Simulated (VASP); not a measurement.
A run of VASP 6.6.1 is set up as follows.

INCAR

```
SYSTEM = Si
PREC     = Accurate       ! precision mode
ENCUT    = 520            ! plane-wave cutoff, eV
EDIFF    = 1E-7           ! SCF threshold, eV
ISMEAR   = -1             ! smearing method
SIGMA    = 0.05           ! smearing width, eV
LREAL    = .FALSE.        ! projectors in reciprocal space
LASPH    = .TRUE.         ! aspherical terms in the spheres
NELM     = 100            ! most SCF steps
ALGO     = Normal         ! electronic algorithm
ISIF     = 2              ! what is computed and relaxed
LWAVE    = .FALSE.        ! write WAVECAR
LCHARG   = .FALSE.        ! write CHGCAR
GGA      = PE             ! functional
NBANDS   = 11             ! bands
```

KPOINTS

```
Automatic mesh
0
G
  12 12 12
  0 0 0
```

Contents of POSCAR:

```
Si
1.0
   -2.3063699100      2.3063699100      1.2928282861
    2.3063699100     -2.3063699100      1.2928282861
    2.3063699100      2.3063699100     -1.2928282861
Si
2
Direct
    0.2500000000      0.7500000000      0.5000000000
    0.5000000000      0.5000000000      0.0000000000
```

Potentials or basis: VASP PAW PBE potentials, release 64 (Si).

The run is started by

```console
$ cat potpaw_PBE.64/Si/POTCAR > POTCAR
$ mpirun -np 1 vasp_std > vasp.out
```

Task: Predict the pressure.

Result: 15.5 GPa.

Task: What does it give for the band gap on the k mesh?

Result: Zero (band 4 reaches 13.14 eV, above the bottom of band 5 at 5.54 eV).

Stress tensor (GPa, compression positive):
```
17.24  0.00  0.00
 0.00 17.24  0.00
 0.00  0.00 11.91
```

The PBE single point behind this (2 atoms in its input) took 58 s on one MPI rank of AMD EPYC 7R13. The host was shared with other jobs, which can slow a run.
